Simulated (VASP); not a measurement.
# ZrTiB4 (P6/mmm) in VASP: further runs

The runs below take ZrTiB4 through relaxation of cell and atoms, with PBEsol+D3(BJ).

Program: VASP 6.6.1. These are calculated values, not measurements. Logs are shortened: lines on timing, memory, paths and dates and some standing lists are left out, and cuts for length are marked.

## Step 1: The cell of the first run

Symmetry: P6/mmm, No. 191, hexagonal system. The conventional cell has a = 3.097 Å, b = 3.097 Å, c = 6.795 Å, α = 90.00°, β = 90.00°, γ = 120.00°. Within 3.4 Å of Zr (site symmetry 6/mmm) lie 12 B at 2.54 Å and 6 Zr at 3.10 Å and 2 Ti at 3.40 Å. Within 3.2 Å of Ti (site symmetry 6/mmm) lie 12 B at 2.39 Å and 6 Ti at 3.10 Å. B (site symmetry 3m) has 3 B at 1.79 Å and 3 Ti at 2.39 Å within 2.4 Å.

## Step 2: Relaxation of cell and atoms, PBEsol+D3(BJ), target pressure 5 GPa, at which the enthalpy is minimised

INCAR reads:

```
  PREC = Accurate
  ENCUT = 600
  EDIFF = 1E-6
  ISMEAR = 1
  SIGMA = 0.15
  LREAL = False
  LASPH = True
  NELM = 60
  ALGO = Normal
  ISIF = 3
  LWAVE = False
  LCHARG = False
  GGA = PS
  IVDW = 12
  IBRION = 2
  NSW = 80
  EDIFFG = -0.01
  PSTRESS = 50.0
```

KPOINTS reads:

```
Automatic mesh
0
Gamma
  9 9 4
```

POSCAR reads:

```
ZrTiB4
1.0
    3.0971246900      0.0000000000      0.0000000000
   -1.5485623500      2.6821886600      0.0000000000
    0.0000000000      0.0000000000      6.7945002500
Zr Ti B
1 1 4
Direct
    0.0000000000      0.0000000000      0.5000000000
    0.0000000000      0.0000000000      0.0000000000
    0.3333333333      0.6666666667      0.7664294100
    0.3333333333      0.6666666667      0.2335705900
    0.6666666667      0.3333333333      0.7664294100
    0.6666666667      0.3333333333      0.2335705900
```

Potentials or basis: VASP PAW PBE potentials, release 64 (Zr_sv, Ti_sv, B).

Started as:

```console
> cat potpaw_PBE.64/Zr_sv/POTCAR potpaw_PBE.64/Ti_sv/POTCAR potpaw_PBE.64/B/POTCAR > POTCAR
> mpirun -np 1 vasp_std > vasp.out
```

OUTCAR:

```text
PREC = Accurate
   ENCUT = 600
   EDIFF = 1E-6
   ISMEAR = 1
   LREAL = False
   LASPH = True
   NELM = 60
   ISIF = 3
   GGA = PS
   IVDW = 12
   IBRION = 2
   NSW = 80
   EDIFFG = -0.01
   PSTRESS = 50.0
 IVDW          = 12

 ion  position               nearest neighbor table
   1  0.000  0.000  0.500-   5 2.54   6 2.54   3 2.54   4 2.54   5 2.54   6 2.54   3 2.54   4 2.54
                             3 2.54   4 2.54   5 2.54   6 2.54   2 3.40   2 3.40
   2  0.000  0.000  0.000-   5 2.39   6 2.39   3 2.39   4 2.39   5 2.39   6 2.39   3 2.39   4 2.39
                             3 2.39   4 2.39   5 2.39   6 2.39   1 3.40   1 3.40
   3  0.333  0.667  0.766-   5 1.79   5 1.79   5 1.79   2 2.39   2 2.39   2 2.39   1 2.54   1 2.54
                             1 2.54
   4  0.333  0.667  0.234-   6 1.79   6 1.79   6 1.79   2 2.39   2 2.39   2 2.39   1 2.54   1 2.54
                             1 2.54
   5  0.667  0.333  0.766-   3 1.79   3 1.79   3 1.79   2 2.39   2 2.39   2 2.39   1 2.54   1 2.54
                             1 2.54
   6  0.667  0.333  0.234-   4 1.79   4 1.79   4 1.79   2 2.39   2 2.39   2 2.39   1 2.54   1 2.54
                             1 2.54

  LATTYP: Found a hexagonal cell.
 ALAT       =     3.0971246900
 C/A-ratio  =     2.1938090746

  Lattice vectors:

 A1 = (   3.0971246900,   0.0000000000,   0.0000000000)
 A2 = (  -1.5485623500,   2.6821886600,   0.0000000000)
 A3 = (   0.0000000000,   0.0000000000,   6.7945002500)

Analysis of symmetry for initial positions (statically):
=====================================================================
 Subroutine PRICEL returns:
 Original cell was already a primitive cell.

 Routine SETGRP: Setting up the symmetry group for a
 hexagonal supercell.

 Subroutine GETGRP returns: Found 24 space group operations
 (whereof 24 operations were pure point group operations)
 out of a pool of 24 trial point group operations.

The static configuration has the point symmetry D_6h.

Analysis of symmetry for dynamics (positions and initial velocities):
=====================================================================
 Subroutine PRICEL returns:
 Original cell was already a primitive cell.

 Routine SETGRP: Setting up the symmetry group for a
 hexagonal supercell.

 Subroutine GETGRP returns: Found 24 space group operations
 (whereof 24 operations were pure point group operations)
 out of a pool of 24 trial point group operations.

The dynamic configuration has the point symmetry D_6h.

 Subroutine INISYM returns: Found 24 space group operations
 (whereof 24 operations are pure point group operations),
 and found     1 'primitive' translations

----------------------------------------------------------------------------------------

                                     Primitive cell

  volume of cell :      56.4424

  direct lattice vectors                    reciprocal lattice vectors
     3.097124690  0.000000000  0.000000000     0.322880123  0.186414926  0.000000000
    -1.548562350  2.682188660  0.000000000     0.000000000  0.372829852  0.000000000
     0.000000000  0.000000000  6.794500250     0.000000000  0.000000000  0.147177859

  length of vectors
     3.097124690  3.097124692  6.794500250     0.372829852  0.372829852  0.147177859

  position of ions in fractional coordinates (direct lattice)
     0.000000000  0.000000000  0.500000000
     0.000000000  0.000000000  0.000000000
     0.333333333  0.666666667  0.766429410
     0.333333333  0.666666667  0.233570590
     0.666666667  0.333333333  0.766429410
     0.666666667  0.333333333  0.233570590

  ion indices of the primitive-cell ions
   primitive index   ion index
                 1           1
                 2           2
                 3           3
                 4           4
                 5           5
                 6           6

----------------------------------------------------------------------------------------

 KPOINTS: Automatic mesh

Automatic generation of k-mesh.
 Grid dimensions read from file:
 generate k-points for:    9    9    4

 Generating k-lattice:

  Cartesian coordinates                     Fractional coordinates (reciprocal lattice)
     0.035875569  0.020712770  0.000000000     0.111111111 -0.000000000  0.000000000
     0.000000000  0.041425539  0.000000000     0.000000000  0.111111111  0.000000000
     0.000000000  0.000000000  0.036794465     0.000000000  0.000000000  0.250000000

  Length of vectors
     0.041425539  0.041425539  0.036794465

  Shift w.r.t. Gamma in fractional coordinates (k-lattice)
     0.000000000  0.000000000  0.000000000

 Subroutine IBZKPT returns following result:
 ===========================================

 Found     36 irreducible k-points:

 Following reciprocal coordinates:
            Coordinates               Weight
  0.000000  0.000000  0.000000      1.000000
  0.111111  0.000000  0.000000      6.000000
  0.222222  0.000000  0.000000      6.000000
  0.333333  0.000000  0.000000      6.000000
  0.444444  0.000000  0.000000      6.000000
  0.111111  0.111111  0.000000      6.000000
[... 16 lines left out ...]
  0.333333  0.222222  0.250000     24.000000
  0.333333  0.333333  0.250000      4.000000
 [... further k-points ...]
   k-points           NKPTS =     36   k-points in BZ     NKDIM =     36   number of bands    NBANDS=     22
   number of dos      NEDOS =    301   number of ions     NIONS =      6
   total plane-waves  NPLWV =  42336
   dimension x,y,z NGX =    28 NGY =   28 NGZ =   54
   dimension x,y,z NGXF=    56 NGYF=   56 NGZF=  108
   ions per type =               1   1   4
   NGX,Y,Z   is equivalent  to a cutoff of  15.03, 15.03, 13.21 a.u.
   NGXF,Y,Z  is equivalent  to a cutoff of  30.06, 30.06, 26.43 a.u.
 SYSTEM =  unknown system
   PREC   = accura    normal or accurate (medium, high low for compatibility)
   ISTART =      0    job   : 0-new  1-cont  2-samecut
   ICHARG =      2    charge: 1-file 2-atom 10-const
   ISPIN  =      1    spin polarized calculation?
   LNONCOLLINEAR =      F non collinear calculations
   LSORBIT =      F    spin-orbit coupling
   LASPH  =      T    aspherical Exc in radial PAW
   ENCUT  =  600.0 eV  44.10 Ry    6.64 a.u.   6.19  6.19 13.57*2*pi/ulx,y,z
   NELM   =     60;   NELMIN=  2; NELMDL= -5     # of ELM steps
   EDIFF  = 0.1E-05   stopping-criterion for ELM
   LREAL  =      F    real-space projection
   EDIFFG = -.1E-01   stopping-criterion for IOM
   NSW    =     80    number of steps for IOM
   IBRION =      2    ionic relax: 0-MD 1-quasi-New 2-CG
   NFREE  =      1    steps in history (QN), initial steepest desc. (CG)
   ISIF   =      3    stress and relaxation
   ISYM   =      2    0-nonsym 1-usesym 2-fastsym
   POTIM  = 0.5000    time-step for ionic-motion
   TEBEG  =    0.0;   TEEND  =   0.0 temperature during run
   PSTRESS=   50.0 pullay stress
   NELECT =      36.0000    total number of electrons
   NUPDOWN=      -1.0000    fix difference up-down
   EMIN   =  10.00;   EMAX   =-10.00  energy-range for DOS
   EFERMI =   0.00;   METHOD = LEGACY
   ISMEAR =     1;   SIGMA  =   0.15  broadening in eV -4-tet -1-fermi 0-gaus
   EFERMI_NEDOS =   21; number of points for ismear=-14 and -15
   IALGO  =     38    algorithm
   IMIX   =      4    mixing-type and parameters
     AMIX     =   0.40;   BMIX     =  1.00
     AMIX_MAG =   1.60;   BMIX_MAG =  1.00
  volume/ion in A,a.u.               =       9.41        63.48
  Fermi-wavevector in a.u.,A,eV,Ry     =   1.409204  2.663009 27.019204  1.985855
  Thomas-Fermi vector in A             =   2.531284
   LORBIT       =      0    0 simple, 1 ext, 2 COOP (PROOUT), +10 PAW based schemes
   GGA     = PS    functional components
   LHFCALC =     F    Hartree Fock is set to
   AEXX    =    0.0000 exact exchange contribution
   IVDW    =    12    specifies the selected vdW correction
   LEPSILON=     F    determine dielectric tensor
   LRPA    =     F    only Hartree local field effects (RPA)
 conjugate gradient relaxation of ions
 non-spin polarized calculation
 Methfessel and Paxton  Order N= 1 SIGMA  =   0.15
  energy-cutoff  :      600.00
  volume of cell :       56.44
 maximum number of plane-waves:      1911
 NGX is ok and might be reduce to    28
   NGX = 13   NGY = 13   NGZ = 27

--------------------------------------- Ionic step        1  -------------------------------------------

 number of electron      35.9999999 magnetization

 Free energy of the ion-electron system (eV)
  ---------------------------------------------------
  ext. energy  EPLUGINS =         0.00000000
  ---------------------------------------------------
  free energy    TOTEN  =       -52.05897728 eV

  energy without entropy =      -52.05784245  energy(sigma->0) =      -52.05859901

------------------------ aborting loop because EDIFF is reached ----------------------------------------

 Edisp (eV)   -2.19562

 E8    (eV) :    -1.4411

  FORCE on cell =-STRESS in cart. coord.  units (eV):
  Direction    XX          YY          ZZ          XY          YZ          ZX
  --------------------------------------------------------------------------------------
  -------------------------------------------------------------------------------------
  Total      -3.45040    -3.45040    -4.47663     0.00000     0.00000     0.00000
  in kB     -97.94325   -97.94325  -127.07374     0.00000     0.00000     0.00000
  external pressure =     -157.65 kB  Pullay stress =       50.00 kB

 VOLUME and BASIS-vectors are now :
 -----------------------------------------------------------------------------
  energy-cutoff  :      600.00
  volume of cell :       56.44
      direct lattice vectors                 reciprocal lattice vectors
     3.097124690  0.000000000  0.000000000     0.322880123  0.186414926  0.000000000
    -1.548562350  2.682188660  0.000000000     0.000000000  0.372829852  0.000000000
     0.000000000  0.000000000  6.794500250     0.000000000  0.000000000  0.147177859
[... 196 lines left out ...]
  FREE ENERGIE OF THE ION-ELECTRON SYSTEM (eV)
  ---------------------------------------------------
  free  energy   TOTEN  =       -54.3303177267 eV

  energy  without entropy=      -54.3300388186  energy(sigma->0) =      -54.33022476

  enthalpy is  TOTEN    =       -52.6768643527 eV   P V=        1.6534533740

--------------------------------------- Ionic step        6  -------------------------------------------

 number of electron      36.0000001 magnetization

 Free energy of the ion-electron system (eV)
  ---------------------------------------------------
  ext. energy  EPLUGINS =         0.00000000
  ---------------------------------------------------
  free energy    TOTEN  =       -51.98835307 eV

  energy without entropy =      -51.98811068  energy(sigma->0) =      -51.98827227

 E-fermi :  10.8634     XC(G=0): -12.9940

 val. band max:       10.8455651610   @ k =   0.1111   0.1111   0.5000
 cond. band min:      10.8949539509   @ k =   0.1111   0.1111   0.5000
 fundamental gap:      0.0493887899
 Fermi energy:        10.8634020294

 k-point     1 :       0.0000    0.0000    0.0000
  band No.  band energies     occupation
      1     -45.7164      2.00000
      2     -37.3136      2.00000
      3     -22.2999      2.00000
      4     -21.8892      2.00000
      5     -21.8892      2.00000
      6     -15.8710      2.00000
[... 14 lines left out ...]
     21      11.5466     -0.00000
     22      12.8388     -0.00000
[... 552 lines left out ...]
  band No.  band energies     occupation
      1     -45.6562      2.00000
      2     -37.1018      2.00000
      3     -22.2036      2.00000
      4     -22.1674      2.00000
      5     -22.1674      2.00000
      6     -15.7476      2.00000
[... 14 lines left out ...]
     21      13.0638     -0.00000
     22      15.0673      0.00000

 [... further k-points ...]

------------------------ aborting loop because EDIFF is reached ----------------------------------------

 Edisp (eV)   -2.34192

 E8    (eV) :    -1.5374

  FORCE on cell =-STRESS in cart. coord.  units (eV):
  Direction    XX          YY          ZZ          XY          YZ          ZX
  --------------------------------------------------------------------------------------
  -------------------------------------------------------------------------------------
  Total       1.70331     1.70331     1.70358    -0.00000     0.00000    -0.00000
  in kB      51.51089    51.51089    51.51914    -0.00000     0.00000    -0.00000
  external pressure =        1.51 kB  Pullay stress =       50.00 kB

 VOLUME and BASIS-vectors are now :
 -----------------------------------------------------------------------------
  energy-cutoff  :      600.00
  volume of cell :       52.98
      direct lattice vectors                 reciprocal lattice vectors
     3.047756472 -0.000000000 -0.000000000     0.328110205  0.189434516  0.000000000
    -1.523878241  2.639434529  0.000000000     0.000000000  0.378869030 -0.000000000
    -0.000000000  0.000000000  6.585869860     0.000000000 -0.000000000  0.151840231

 POSITION                                       TOTAL-FORCE (eV/Angst)
 -----------------------------------------------------------------------------------
      3.04776     -0.00000      3.29293        -0.000000     -0.000000      0.000000
      3.04776     -0.00000     -0.00000        -0.000000     -0.000000      0.000000
     -0.00000      1.75962      5.04850        -0.000000     -0.000000      0.007418
     -0.00000      1.75962      1.53737         0.000000     -0.000000     -0.007418
      1.52388      0.87981      5.04850        -0.000000      0.000000      0.007418
      1.52388      0.87981      1.53737         0.000000     -0.000000     -0.007418
 -----------------------------------------------------------------------------------
    total drift:                                0.000000      0.000000      0.000000

  FREE ENERGIE OF THE ION-ELECTRON SYSTEM (eV)
  ---------------------------------------------------
  free  energy   TOTEN  =       -54.3302720675 eV

  energy  without entropy=      -54.3300296813  energy(sigma->0) =      -54.33019127

  enthalpy is  TOTEN    =       -52.6769261687 eV   P V=        1.6533458987

 reached required accuracy - stopping structural energy minimisation
```

Wall time 4.3 min (1 thread of Intel Xeon 6975P-C, shared host); peak memory 0.26 GiB.

What came out:

```
Free energy                                            : -54.3303 eV
Relaxed volume                                         : 8.83 Å³/atom
Relaxed cell                                           : a = 3.048 Å, b = 3.048 Å, c = 6.586 Å, α = 90.00°, β = 90.00°, γ = 120.00°
Space group after relaxing (to 0.05 Å)                 : P6/mmm (No. 191)
Energy change on relaxing (the enthalpy is what falls) : -12.6 meV/atom
Ionic steps                                            : 6
Pressure after relaxing                                : 5.2 GPa
Largest force after relaxing                           : 0.007 eV/Å
Band gap on the k mesh                                 : zero (band 18 reaches 11.27 eV, above the bottom of band 19 at 10.77 eV)
Dispersion energy per atom                             : -0.390 eV
```

Forces on the atoms (eV/Å):
```
Zr   0.000  0.000  0.000
Ti   0.000  0.000  0.000
B    0.000  0.000  0.007
B    0.000  0.000 -0.007
B    0.000  0.000  0.007
B    0.000  0.000 -0.007
```

The path:
| step | energy change (eV) | largest force (eV/Å) | pressure (GPa) | volume (Å³) |
| --- | --- | --- | --- | --- |
| 1 | 0.0000 | 0.0213 | -10.77 | 56.44 |
| 2 | 0.3233 | 0.1101 | 29.91 | 49.21 |
| 3 | -0.0734 | 0.0270 | 4.92 | 53.07 |
| 4 | -0.0714 | 0.0281 | 5.24 | 53.01 |
| 5 | -0.0757 | 0.0095 | 5.15 | 52.98 |
| 6 | -0.0757 | 0.0074 | 5.15 | 52.98 |

Final structure:
```cif
data_structure
_symmetry_space_group_name_H-M 'P 1'
_symmetry_Int_Tables_number 1
_cell_length_a 3.0478
_cell_length_b 3.0478
_cell_length_c 6.5859
_cell_angle_alpha 90.000
_cell_angle_beta 90.000
_cell_angle_gamma 120.000
_cell_volume 52.98
loop_
_atom_site_label
_atom_site_type_symbol
_atom_site_fract_x
_atom_site_fract_y
_atom_site_fract_z
_atom_site_occupancy
Zr1 Zr 0.00000 0.00000 0.50000 1
Ti1 Ti 0.00000 0.00000 0.00000 1
B1 B 0.33333 0.66667 0.76657 1
B2 B 0.33333 0.66667 0.23343 1
B3 B 0.66667 0.33333 0.76657 1
B4 B 0.66667 0.33333 0.23343 1
```

Levels at points of the mesh, in eV from the Fermi level:
| k point | band 14 | band 15 | band 16 | band 17 | band 18 | band 19 | band 20 | band 21 | band 22 |
| --- | --- | --- | --- | --- | --- | --- | --- | --- | --- |
| (0.00, 0.00, 0.00) | -2.53 | -2.10 | -0.74 | -0.74 | -0.09 | -0.09 | 0.68 | 0.68 | 1.98 |
| (0.00, 0.00, 0.50) | -2.32 | -1.90 | -1.90 | 0.20 | 0.40 | 0.40 | 0.50 | 1.69 | 1.69 |

Caveat: the cell is relaxed towards a set pressure, so the enthalpy falls and the energy may rise; the PAW data sets were made with another functional, which shifts forces and pressure a little; pairwise dispersion overbinds metals, which lowers pressure and volume.

## Step 3: Relaxation of cell and atoms, PBEsol+D3(BJ), target pressure 10 GPa, at which the enthalpy is minimised

INCAR reads:

```
SYSTEM = ZrTiB4
PREC = Accurate
ENCUT = 600
EDIFF = 1E-6
ISMEAR = 1
SIGMA = 0.15
LREAL = .False.
LASPH = .True.
NELM = 100
ALGO = Normal
ISIF = 3
LWAVE = .False.
LCHARG = .False.
GGA = PS
IVDW = 12
IBRION = 2
NSW = 80
EDIFFG = -0.01
PSTRESS = 100.0
```

KPOINTS reads:

```
Automatic mesh
0
Gamma
  9 9 4
  0 0 0
```

POSCAR is that of step 2.

Potentials or basis: VASP PAW PBE potentials, release 64 (Zr_sv, Ti_sv, B).

Started as:

```console
> cat potpaw_PBE.64/Zr_sv/POTCAR potpaw_PBE.64/Ti_sv/POTCAR potpaw_PBE.64/B/POTCAR > POTCAR
> mpirun -np 1 vasp_std > vasp.out
```

Run time: 6.7 min. Hardware: 1 thread of Intel Xeon 6975P-C, shared host; peak memory 0.26 GiB.

It converged, with:

| Quantity | Value |
| --- | --- |
| Free energy | -54.2899 eV |
| Relaxed volume | 8.69 Å³/atom |
| Relaxed cell | a = 3.033 Å, b = 3.033 Å, c = 6.544 Å, α = 90.00°, β = 90.00°, γ = 120.00° |
| Space group after relaxing (to 0.05 Å) | P6/mmm (No. 191) |
| Energy change on relaxing (the enthalpy is what falls) | -5.9 meV/atom |
| Ionic steps | 9 |
| Pressure after relaxing | 10.0 GPa |
| Largest force after relaxing | 0.009 eV/Å |
| Band gap on the k mesh | zero (band 18 reaches 11.46 eV, above the bottom of band 19 at 10.95 eV) |
| Dispersion energy per atom | -0.397 eV |

Forces in eV/Å, atoms in the order of the input:
```
Zr   0.000  0.000  0.000
Ti   0.000  0.000  0.000
B    0.000  0.000  0.009
B    0.000  0.000 -0.009
B    0.000  0.000  0.009
B    0.000  0.000 -0.009
```

The path:
```
step  energy change (eV)  largest force (eV/Å)  pressure (GPa)  volume (Å³)
   1              0.0000                0.0213          -10.77        56.44
   2              0.8449                0.1692           48.30        47.06
   3             -0.0360                0.0412            9.59        52.24
   4             -0.0307                0.0424           10.07        52.16
   5             -0.0255                0.0440           10.56        52.07
   6             -0.0298                0.0165           10.52        52.03
   7             -0.0296                0.0139           10.53        52.03
   8             -0.0419                0.0030            9.36        52.23
   9             -0.0353                0.0089            9.99        52.12
```

Final structure:
```
Zr Ti B
1.0
     3.03260    0.00000    0.00000
    -1.51630    2.62630    0.00000
     0.00000    0.00000    6.54402
Zr Ti B
1 1 4
Cartesian
  0.0000 0.0000 3.2720
  0.0000 0.0000 0.0000
  0.0000 1.7509 5.0174
  0.0000 1.7509 1.5266
  1.5163 0.8754 5.0174
  1.5163 0.8754 1.5266
```

Levels at points of the mesh, in eV from the Fermi level:
| k point | band 16 | band 17 | band 18 | band 19 | band 20 | band 21 |
| --- | --- | --- | --- | --- | --- | --- |
| (0.00, 0.00, 0.00) | -0.75 | -0.75 | -0.10 | -0.10 | 0.70 | 0.70 |
| (0.00, 0.00, 0.50) | -1.93 | 0.22 | 0.41 | 0.41 | 0.53 | 1.71 |

Caveat: the cell is relaxed towards a set pressure, so the enthalpy falls and the energy may rise; the PAW data sets were made with another functional, which shifts forces and pressure a little; pairwise dispersion overbinds metals, which lowers pressure and volume.

(Continued in part 2 of 2.)
